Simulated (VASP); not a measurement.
Write the native input for VASP 6.6.1 that does the following.

```
Task                   : relaxation of cell and atoms
Functional             : r2SCAN
Potentials or basis    : VASP PAW PBE potentials, release 64 (Te, Au)
Cutoff                 : 600 eV
k mesh                 : 10 × 10 × 8
Occupations            : methfessel-paxton, width 0.1 eV
Spin                   : no spin polarisation
Further INCAR settings : ALGO = Normal; EDIFF = 1e-07; IBRION = 2; EDIFFG = -0.005; NSW = 90; ISIF = 3
```

The structure of Te2Au lies in POSCAR:

```
Te2Au                                   
1.0
    3.6391946799     -2.0991685033      0.0119374721
    3.6391946799      2.0991685033      0.0119374721
    0.0136741684      0.0000000000      5.1892112879
  Te              Au            
     2     1
Direct
     0.6826626636508996    0.6826626636508996    0.2890106709606045
     0.3173373363491006    0.3173373363491006    0.7109893290393960
     1.0000000000000000    1.0000000000000000    1.0000000000000000
```

One way to write it, as run:

INCAR

```
PREC = Accurate ; ENCUT = 600
EDIFF = 1E-7 ; ISMEAR = 1
SIGMA = 0.1 ; LREAL = False
LASPH = True ; NELM = 80
ALGO = Normal ; ISIF = 3
LWAVE = False ; LCHARG = False
METAGGA = R2SCAN ; LMIXTAU = True
IBRION = 2 ; NSW = 90
EDIFFG = -0.005 ; KPAR = 2
```

KPOINTS

```
Automatic mesh
0
Gamma
  10 10 8
```

Potentials or basis: VASP PAW PBE potentials, release 64 (Te, Au).

Run with:

```bash
$ cat potpaw_PBE.64/Te/POTCAR potpaw_PBE.64/Au/POTCAR > POTCAR
$ mpirun -np 2 vasp_std > vasp.out
```

It gave:

The relaxed volume is 26.36 Å³/atom and the relaxed cell is a = 4.197 Å, b = 4.197 Å, c = 5.182 Å, α = 89.81°, β = 89.81°, γ = 60.04°. The space group after relaxing (to 0.05 Å) is C2/m (No. 12). The energy gained by relaxing is 0.0 meV/atom and the ionic steps are 18. The pressure after relaxing is 0.0 GPa and the band gap on the k mesh is none (metal or under the smearing width).

Caveat: the PAW data sets were made with another functional, which shifts forces and pressure a little.

Wall time 58 min on 2 MPI ranks on AMD EPYC 9R45 (Zen 5), with other jobs on the host, peak memory 0.48 GiB a rank.
